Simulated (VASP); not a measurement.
# B15As16 (a cell with a defect) in VASP: notebook

The runs below take B15As16 (a cell with a defect) through single point, with PBE.

Everything below comes from runs of VASP 6.6.1. Logs are shortened: lines on timing, memory, paths and dates and some standing lists are left out, and cuts for length are marked.

**1. The cell of the first run**

The cell holds a defect, 31 atoms: a = 8.330 Å, b = 8.330 Å, c = 8.330 Å, α = 109.47°, β = 109.47°, γ = 109.47°.

**2. Single point, PBE**

Input file INCAR:

```
SYSTEM = B15As16
ALGO     = Normal         ! electronic algorithm
EDIFF    = 1E-6           ! SCF threshold, eV
ENCUT    = 420            ! plane-wave cutoff, eV
GGA      = PE             ! functional
GGA_COMPAT= .FALSE.      
ISIF     = 2              ! what is computed and relaxed
ISMEAR   = -1             ! smearing method
LASPH    = .TRUE.         ! aspherical terms in the spheres
LCHARG   = .FALSE.        ! write CHGCAR
LREAL    = Auto         
LWAVE    = .FALSE.        ! write WAVECAR
NBANDS   = 84             ! bands
NELECT   = 128.0        
NELM     = 120            ! most SCF steps
PREC     = Accurate       ! precision mode
SIGMA    = 0.01           ! smearing width, eV
```

Input file KPOINTS:

```
Automatic mesh
0
Gamma
  1 1 1
  0.25 0.25 0.25
```

Input file POSCAR:

```
B15As16
1.0
   -4.8093418000      4.8093418000     -4.8093418000
    4.8093418000      4.8093418000      4.8093418000
    4.8093418000     -4.8093418000     -4.8093418000
B As
15 16
Direct
    0.0008763317      0.0005752078      0.7496581047
    0.0001450454      0.2466266253      0.4957338987
    0.0008543397      0.5005526848      0.2496717820
    0.0015697559      0.7473327577     -0.0035649420
    0.2469285790     -0.0001471303      0.4957188812
    0.2469296696      0.2466330195      0.2489558657
    0.2540879994      0.5005583590      0.0036207082
    0.2540611915      0.7544875612      0.7496656307
    0.5008659024      0.0005630485      0.2496577205
    0.5008775511      0.2537667948      0.0035971054
    0.5008715363      0.7545047821      0.5029168120
    0.7476584699      0.0012654331     -0.0035506029
    0.7548033455      0.2537787763      0.7496653248
    0.7547919000      0.5005677097      0.5028846373
    0.7476168554      0.7473098502      0.2503495155
   -0.0002243126     -0.0005335742     -0.0017270593
    0.0019670335      0.2502716617      0.7496711686
    0.0019543489      0.5005550946      0.4993806427
   -0.0002424721      0.7491608227      0.2485622591
    0.2505774458      0.0016570475      0.7496587841
    0.2586448634      0.2583518102      0.5074498472
    0.2505631210      0.5005638092      0.2507832858
    0.2522595399      0.7508533082     -0.0000345501
    0.5008691291      0.0016638722      0.4993622506
    0.5008629781      0.2502834299      0.2507628364
    0.5008481782      0.5005578151     -0.0081268986
    0.5008811122      0.7427875803      0.7496737638
    0.7494813852     -0.0005452412      0.2485662164
    0.7511505353      0.2519334090     -0.0000479105
    0.7430868991      0.5005573319      0.7496723725
    0.7511637067      0.7508644679      0.5010573935
```

Potentials or basis: VASP PAW PBE potentials, release 64 (B, As).

Started as:

```sh
cat potpaw_PBE.64/B/POTCAR potpaw_PBE.64/As/POTCAR > POTCAR
mpirun -np 1 vasp_std > vasp.out
```

OUTCAR:

```text
SYSTEM = B15As16
   EDIFF = 1E-6
   ENCUT = 420
   GGA = PE
   ISIF = 2
   ISMEAR = -1
   LASPH = .TRUE.
   LREAL = Auto
   NELECT = 128.0
   NELM = 120
   PREC = Accurate

 ion  position               nearest neighbor table
   1  0.001  0.001  0.750-  17 2.08  20 2.08  31 2.08  16 2.08
   2  0.000  0.247  0.496-  28 2.07  21 2.09  18 2.10  17 2.10
   3  0.001  0.501  0.250-  22 2.08  18 2.08  19 2.08  29 2.08
   4  0.002  0.747  0.996-  23 2.07  30 2.09  16 2.10  19 2.10
   5  0.247  1.000  0.496-  19 2.07  21 2.09  20 2.10  24 2.10
   6  0.247  0.247  0.249-  16 2.07  21 2.09  22 2.10  25 2.10
[... 12 lines left out ...]
  19  1.000  0.749  0.249-   5 2.07   3 2.08  15 2.10   4 2.10
  20  0.251  0.002  0.750-   8 2.07   1 2.08  10 2.10   5 2.10
  21  0.259  0.258  0.507-   6 2.09   5 2.09   2 2.09
  22  0.251  0.501  0.251-   7 2.07   3 2.08   6 2.10  11 2.10
  23  0.252  0.751  1.000-   4 2.07   9 2.08   8 2.10   7 2.10
  24  0.501  0.002  0.499-  11 2.07   9 2.08  13 2.10   5 2.10
  25  0.501  0.250  0.251-  10 2.07   9 2.08  14 2.10   6 2.10
  26  0.501  0.501  0.992-  15 2.09   7 2.09  10 2.09
  27  0.501  0.743  0.750-  11 2.09  12 2.09   8 2.09
  28  0.749  0.999  0.249-   2 2.07   9 2.08  12 2.10  15 2.10
  29  0.751  0.252  1.000-  12 2.07   3 2.08  10 2.10  13 2.10
  30  0.743  0.501  0.750-   4 2.09  13 2.09  14 2.09
  31  0.751  0.751  0.501-  15 2.07   1 2.08  14 2.10  11 2.10

  LATTYP: Found a body centered cubic cell.
 ALAT       =     9.6186836000

  Lattice vectors:

 A1 = (  -4.8093418000,   4.8093418000,  -4.8093418000)
 A2 = (   4.8093418000,   4.8093418000,   4.8093418000)
 A3 = (   4.8093418000,  -4.8093418000,  -4.8093418000)

Analysis of symmetry for initial positions (statically):
=====================================================================
 Subroutine PRICEL returns:
 Original cell was already a primitive cell.

 Routine SETGRP: Setting up the symmetry group for a
 body centered cubic supercell.

 Subroutine GETGRP returns: Found  1 space group operations
 (whereof  1 operations were pure point group operations)
 out of a pool of 48 trial point group operations.

The static configuration has the point symmetry C_1 .

Analysis of symmetry for dynamics (positions and initial velocities):
=====================================================================
 Subroutine PRICEL returns:
 Original cell was already a primitive cell.

 Routine SETGRP: Setting up the symmetry group for a
 body centered cubic supercell.

 Subroutine GETGRP returns: Found  1 space group operations
 (whereof  1 operations were pure point group operations)
 out of a pool of 48 trial point group operations.

The dynamic configuration has the point symmetry C_1 .

 Subroutine INISYM returns: Found  1 space group operations
 (whereof  1 operations are pure point group operations),
 and found     1 'primitive' translations

----------------------------------------------------------------------------------------

                                     Primitive cell

  volume of cell :     444.9559

  direct lattice vectors                    reciprocal lattice vectors
    -4.809341800  4.809341800 -4.809341800     0.000000000  0.103964330 -0.103964330
     4.809341800  4.809341800  4.809341800     0.103964330  0.103964330  0.000000000
     4.809341800 -4.809341800 -4.809341800     0.103964330  0.000000000 -0.103964330

  length of vectors
     8.330024349  8.330024349  8.330024349     0.147027766  0.147027766  0.147027766

  position of ions in fractional coordinates (direct lattice)
     0.000876332  0.000575208  0.749658105
     0.000145045  0.246626625  0.495733899
     0.000854340  0.500552685  0.249671782
     0.001569756  0.747332758  0.996435058
     0.246928579  0.999852870  0.495718881
     0.246929670  0.246633020  0.248955866
[... 23 lines left out ...]
     0.743086899  0.500557332  0.749672373
     0.751163707  0.750864468  0.501057393

  ion indices of the primitive-cell ions
   primitive index   ion index
                 1           1
                 2           2
                 3           3
                 4           4
                 5           5
                 6           6
[... 23 lines left out ...]
                30          30
                31          31

----------------------------------------------------------------------------------------

 KPOINTS: Automatic mesh

Automatic generation of k-mesh.
 Grid dimensions read from file:
 generate k-points for:    1    1    1

 Generating k-lattice:

  Cartesian coordinates                     Fractional coordinates (reciprocal lattice)
     0.000000000  0.103964330 -0.103964330     1.000000000  0.000000000  0.000000000
     0.103964330  0.103964330  0.000000000     0.000000000  1.000000000  0.000000000
     0.103964330  0.000000000 -0.103964330     0.000000000  0.000000000  1.000000000

  Length of vectors
     0.147027766  0.147027766  0.147027766

  Shift w.r.t. Gamma in fractional coordinates (k-lattice)
     0.250000000  0.250000000  0.250000000

 Subroutine IBZKPT returns following result:
 ===========================================

 Found      1 irreducible k-points:

 Following reciprocal coordinates:
            Coordinates               Weight
  0.250000  0.250000  0.250000      2.000000
   k-points           NKPTS =      1   k-points in BZ     NKDIM =      1   number of bands    NBANDS=     84
   number of dos      NEDOS =    301   number of ions     NIONS =     31
   total plane-waves  NPLWV = 175616
   dimension x,y,z NGX =    56 NGY =   56 NGZ =   56
   dimension x,y,z NGXF=   112 NGYF=  112 NGZF=  112
   ions per type =              15  16
   NGX,Y,Z   is equivalent  to a cutoff of  11.18, 11.18, 11.18 a.u.
   NGXF,Y,Z  is equivalent  to a cutoff of  22.35, 22.35, 22.35 a.u.
 SYSTEM =  B15As16
   PREC   = accura    normal or accurate (medium, high low for compatibility)
   ISTART =      0    job   : 0-new  1-cont  2-samecut
   ICHARG =      2    charge: 1-file 2-atom 10-const
   ISPIN  =      1    spin polarized calculation?
   LNONCOLLINEAR =      F non collinear calculations
   LSORBIT =      F    spin-orbit coupling
   LASPH  =      T    aspherical Exc in radial PAW
   ENCUT  =  420.0 eV  30.87 Ry    5.56 a.u.  13.92 13.92 13.92*2*pi/ulx,y,z
   NELM   =    120;   NELMIN=  2; NELMDL= -5     # of ELM steps
   EDIFF  = 0.1E-05   stopping-criterion for ELM
   LREAL  =      T    real-space projection
   EDIFFG = 0.1E-04   stopping-criterion for IOM
   NSW    =      0    number of steps for IOM
[... 5 lines left out ...]
   TEBEG  =    0.0;   TEEND  =   0.0 temperature during run
   PSTRESS=    0.0 pullay stress
   NELECT =     128.0000    total number of electrons
   NUPDOWN=      -1.0000    fix difference up-down
   EMIN   =  10.00;   EMAX   =-10.00  energy-range for DOS
   EFERMI =   0.00;   METHOD = LEGACY
   ISMEAR =    -1;   SIGMA  =   0.01  broadening in eV -4-tet -1-fermi 0-gaus
   EFERMI_NEDOS =   21; number of points for ismear=-14 and -15
   IALGO  =     38    algorithm
   IMIX   =      4    mixing-type and parameters
     AMIX     =   0.40;   BMIX     =  1.00
     AMIX_MAG =   1.60;   BMIX_MAG =  1.00
  volume/ion in A,a.u.               =      14.35        96.86
  Fermi-wavevector in a.u.,A,eV,Ry     =   1.080702  2.042230 15.890465  1.167916
  Thomas-Fermi vector in A             =   2.216699
   LORBIT       =      0    0 simple, 1 ext, 2 COOP (PROOUT), +10 PAW based schemes
   GGA     = PE    functional components
   LHFCALC =     F    Hartree Fock is set to
   AEXX    =    0.0000 exact exchange contribution
   IVDW    =     0    specifies the selected vdW correction
   LEPSILON=     F    determine dielectric tensor
   LRPA    =     F    only Hartree local field effects (RPA)
 non-spin polarized calculation
  energy-cutoff  :      420.00
  volume of cell :      444.96
 maximum number of plane-waves:      8676
 NGX is ok and might be reduce to    56
   NGX = 27   NGY = 27   NGZ = 27

 number of electron     127.9999997 magnetization

 Free energy of the ion-electron system (eV)
  ---------------------------------------------------
  ext. energy  EPLUGINS =         0.00000000
  ---------------------------------------------------
  free energy    TOTEN  =      -153.21565244 eV

  energy without entropy =     -153.21565244  energy(sigma->0) =     -153.21565244

 E-fermi :   6.3163     XC(G=0): -10.4985

 val. band max:        6.0310032984   @ k =   0.2500   0.2500   0.2500
 cond. band min:       7.8937578237   @ k =   0.2500   0.2500   0.2500
 fundamental gap:      1.8627545253
 Fermi energy:         6.3162687994

 k-point     1 :       0.2500    0.2500    0.2500
  band No.  band energies     occupation
      1      -8.6220      2.00000
      2      -8.6219      2.00000
      3      -8.6218      2.00000
      4      -8.0956      2.00000
      5      -6.4748      2.00000
      6      -6.4747      2.00000
[... 68 lines left out ...]
     75       8.2466      0.00000
     76       8.4665      0.00000
 [bands above 76 left out]

------------------------ aborting loop because EDIFF is reached ----------------------------------------

  FORCE on cell =-STRESS in cart. coord.  units (eV):
  Direction    XX          YY          ZZ          XY          YZ          ZX
  --------------------------------------------------------------------------------------
  -------------------------------------------------------------------------------------
  Total       33.2205706     33.2430586     33.2205557     -0.0132482     -0.0014507      0.0259108
  in kB      119.6191599    119.7001337    119.6191063     -0.0477035     -0.0052237      0.0932983
  external PRESSURE =     119.6461333 kB  Pullay stress =       0.0000000 kB

 VOLUME and BASIS-vectors are now :
 -----------------------------------------------------------------------------
  energy-cutoff  :      420.00
  volume of cell :      444.96
      direct lattice vectors                 reciprocal lattice vectors
    -4.809341800  4.809341800 -4.809341800     0.000000000  0.103964330 -0.103964330
     4.809341800  4.809341800  4.809341800     0.103964330  0.103964330  0.000000000
     4.809341800 -4.809341800 -4.809341800     0.103964330  0.000000000 -0.103964330

 POSITION                                       TOTAL-FORCE (eV/Angst)
 -----------------------------------------------------------------------------------
      3.60391     -3.59838     -3.60681        -0.000053     -0.003042      0.000033
      3.56957     -1.19734     -1.19874         0.004939     -0.006673      0.005236
      3.60398      1.21068      1.20246        -0.000038     -0.001566      0.001421
      8.37883     -1.19047     -1.20557         0.005753      0.003631     -0.004981
      6.00515      3.61212      1.23699        -0.004613     -0.007071     -0.004968
      1.19589      1.17640     -1.19874        -0.004897      0.003911      0.005680
[... 23 lines left out ...]
      2.43902      2.37568     -4.77184         0.030525     -0.035969      0.032455
      2.40832      4.81401     -2.41120         0.005636     -0.003995     -0.009068
 -----------------------------------------------------------------------------------
    total drift:                               -0.000988      0.051322     -0.030303

  FREE ENERGIE OF THE ION-ELECTRON SYSTEM (eV)
  ---------------------------------------------------
  free  energy   TOTEN  =      -153.2156524399 eV

  energy  without entropy=     -153.2156524399  energy(sigma->0) =     -153.21565244
```

It took 61 s on 1 thread of AMD EPYC 7R43 (Zen 3), shared host; peak memory 0.35 GiB.

What came out:

| Property | Result |
| --- | --- |
| Free energy | -153.2157 eV |
| Largest force | 0.058 eV/Å |

Forces in eV/Å, atoms in the order of the input:
```
B    0.000 -0.003  0.000
B    0.005 -0.007  0.005
B    0.000 -0.002  0.001
B    0.006  0.004 -0.005
B   -0.005 -0.007 -0.005
B   -0.005  0.004  0.006
B    0.005 -0.006  0.007
B    0.003 -0.005  0.003
B    0.000 -0.001  0.001
B   -0.004 -0.006 -0.001
B   -0.007  0.005  0.007
B    0.006  0.004 -0.004
B   -0.004 -0.008 -0.004
B   -0.005  0.003  0.006
B    0.007  0.005 -0.005
As  -0.008 -0.006  0.005
As  -0.002  0.011 -0.002
As   0.000  0.002 -0.009
As  -0.011  0.001  0.010
As   0.004  0.015  0.004
As   0.033  0.029 -0.032
As   0.013  0.004 -0.020
As  -0.008  0.002  0.001
As   0.011  0.004  0.000
As   0.009  0.001 -0.018
As  -0.035  0.028  0.037
As  -0.032 -0.035 -0.029
As  -0.015  0.001  0.010
As   0.003  0.006  0.009
As   0.031 -0.036  0.032
As   0.006 -0.004 -0.009
```

Caveat: the k points lie up to 0.92 Å⁻¹ apart; the cell carries a net charge on a neutralising background, which shifts energy and pressure; the cell is charged against a uniform background, so pressure and absolute levels hang on convention.

**3. Single point, PBE**

Input file INCAR:

```
PREC = Accurate
ENCUT = 420
EDIFF = 1E-6
ISMEAR = -1
SIGMA = 0.01
LREAL = Auto
LASPH = True
NELM = 120
ALGO = Normal
ISIF = 2
LWAVE = False
LCHARG = True
GGA = PE
LELF = True
LVHAR = True
NBANDS = 84
NELECT = 128.0
GGA_COMPAT = False
```

KPOINTS is that of step 2.

Input file POSCAR:

```
B15As16
1.0
   -4.8093418000      4.8093418000     -4.8093418000
    4.8093418000      4.8093418000      4.8093418000
    4.8093418000     -4.8093418000     -4.8093418000
B As
15 16
Direct
    0.0000070385      0.0036979153      0.7541261948
    0.5007524054      0.4972910138      0.7469944581
    0.0000017065      0.5044188271      0.2534015513
    0.0000079016      0.7504828195      0.0001878766
    0.2539450521      0.0036968811      0.5001872521
    0.2539400988      0.2504863380      0.2534055635
    0.2467962186      0.4972758099      0.0009208195
    0.2468025024      0.7512304973      0.7469892165
    0.4992820105     -0.0034524626      0.2462576075
    0.5000009050      0.2504996114      0.0002004727
    0.4999946341      0.7504765565      0.5001922328
    0.7460752339     -0.0034500864     -0.0005452624
    0.7532087119      0.2504787476      0.7541274323
    0.7532197438      0.5044189480      0.5001839763
    0.7460782468      0.7497714603      0.2462654882
    0.0000122768      0.0002010524      0.0012853022
   -0.0000036183      0.2504826566      0.7424051266
    0.0000175937      0.4927063587      0.5002025671
    0.0000084715      0.7515800607      0.2499055869
    0.2502976577      0.0018827248      0.7504802945
    0.2422103228      0.2504862786      0.5001943537
    0.2502880923      0.5007687528      0.2515740900
    0.2486146602      0.7493855853     -0.0009093860
    0.5011016958      0.0001870133      0.5001878831
    0.5011010874      0.2504846567      0.2499052081
    0.4989138236      0.4991152626     -0.0008984876
    0.4989109995      0.7493925258      0.7488094357
    0.7578041049      0.0082954005      0.2579874717
    0.7497100099      0.2504857321      0.0012903877
    0.7513945617      0.5007697344      0.7504730012
    0.7497170022      0.7515825993      0.5001919067
```

Potentials or basis: VASP PAW PBE potentials, release 64 (B, As).

Started as:

```sh
cat potpaw_PBE.64/B/POTCAR potpaw_PBE.64/As/POTCAR > POTCAR
mpirun -np 1 vasp_std > vasp.out
```

Run time: 66 s. Hardware: 1 thread of AMD EPYC 7R43 (Zen 3), shared host; peak memory 0.36 GiB.

Results (log left out):

| Quantity | Value |
| --- | --- |
| Free energy | -153.2155 eV |
| Largest force | 0.055 eV/Å |

Forces on the atoms (eV/Å):
```
B   -0.006 -0.004 -0.004
B    0.003  0.001 -0.003
B   -0.006  0.003  0.003
B    0.000 -0.001  0.000
B   -0.004 -0.005 -0.004
B   -0.005  0.003  0.004
B    0.002  0.004 -0.004
B    0.002  0.002 -0.006
B    0.004 -0.004  0.003
B   -0.001  0.000 -0.001
B   -0.001  0.001 -0.001
B   -0.003  0.004  0.002
B    0.003 -0.004  0.004
B    0.003 -0.006  0.003
B   -0.004 -0.004 -0.005
As   0.015 -0.008 -0.008
As  -0.033  0.030  0.029
As  -0.032 -0.030 -0.030
As   0.012  0.007  0.007
As   0.006  0.006  0.012
As   0.032 -0.032  0.031
As   0.011 -0.011 -0.005
As  -0.009 -0.005  0.010
As  -0.008  0.016 -0.010
As  -0.004  0.012 -0.011
As  -0.009 -0.011  0.015
As  -0.004 -0.012  0.012
As   0.030  0.031 -0.033
As   0.010 -0.004 -0.011
As  -0.009  0.010 -0.006
As   0.006  0.011  0.006
```

Levels at points of the mesh, in eV from the Fermi level:
| k point | band 62 | band 63 | band 64 | band 65 | band 66 | band 67 |
| --- | --- | --- | --- | --- | --- | --- |
| (0.25, 0.25, 0.25) | -0.29 | -0.29 | -0.29 | 1.58 | 1.58 | 1.58 |

Caveat: the k points lie up to 0.92 Å⁻¹ apart; the cell carries a net charge on a neutralising background, which shifts energy and pressure; the cell is charged against a uniform background, so pressure and absolute levels hang on convention.
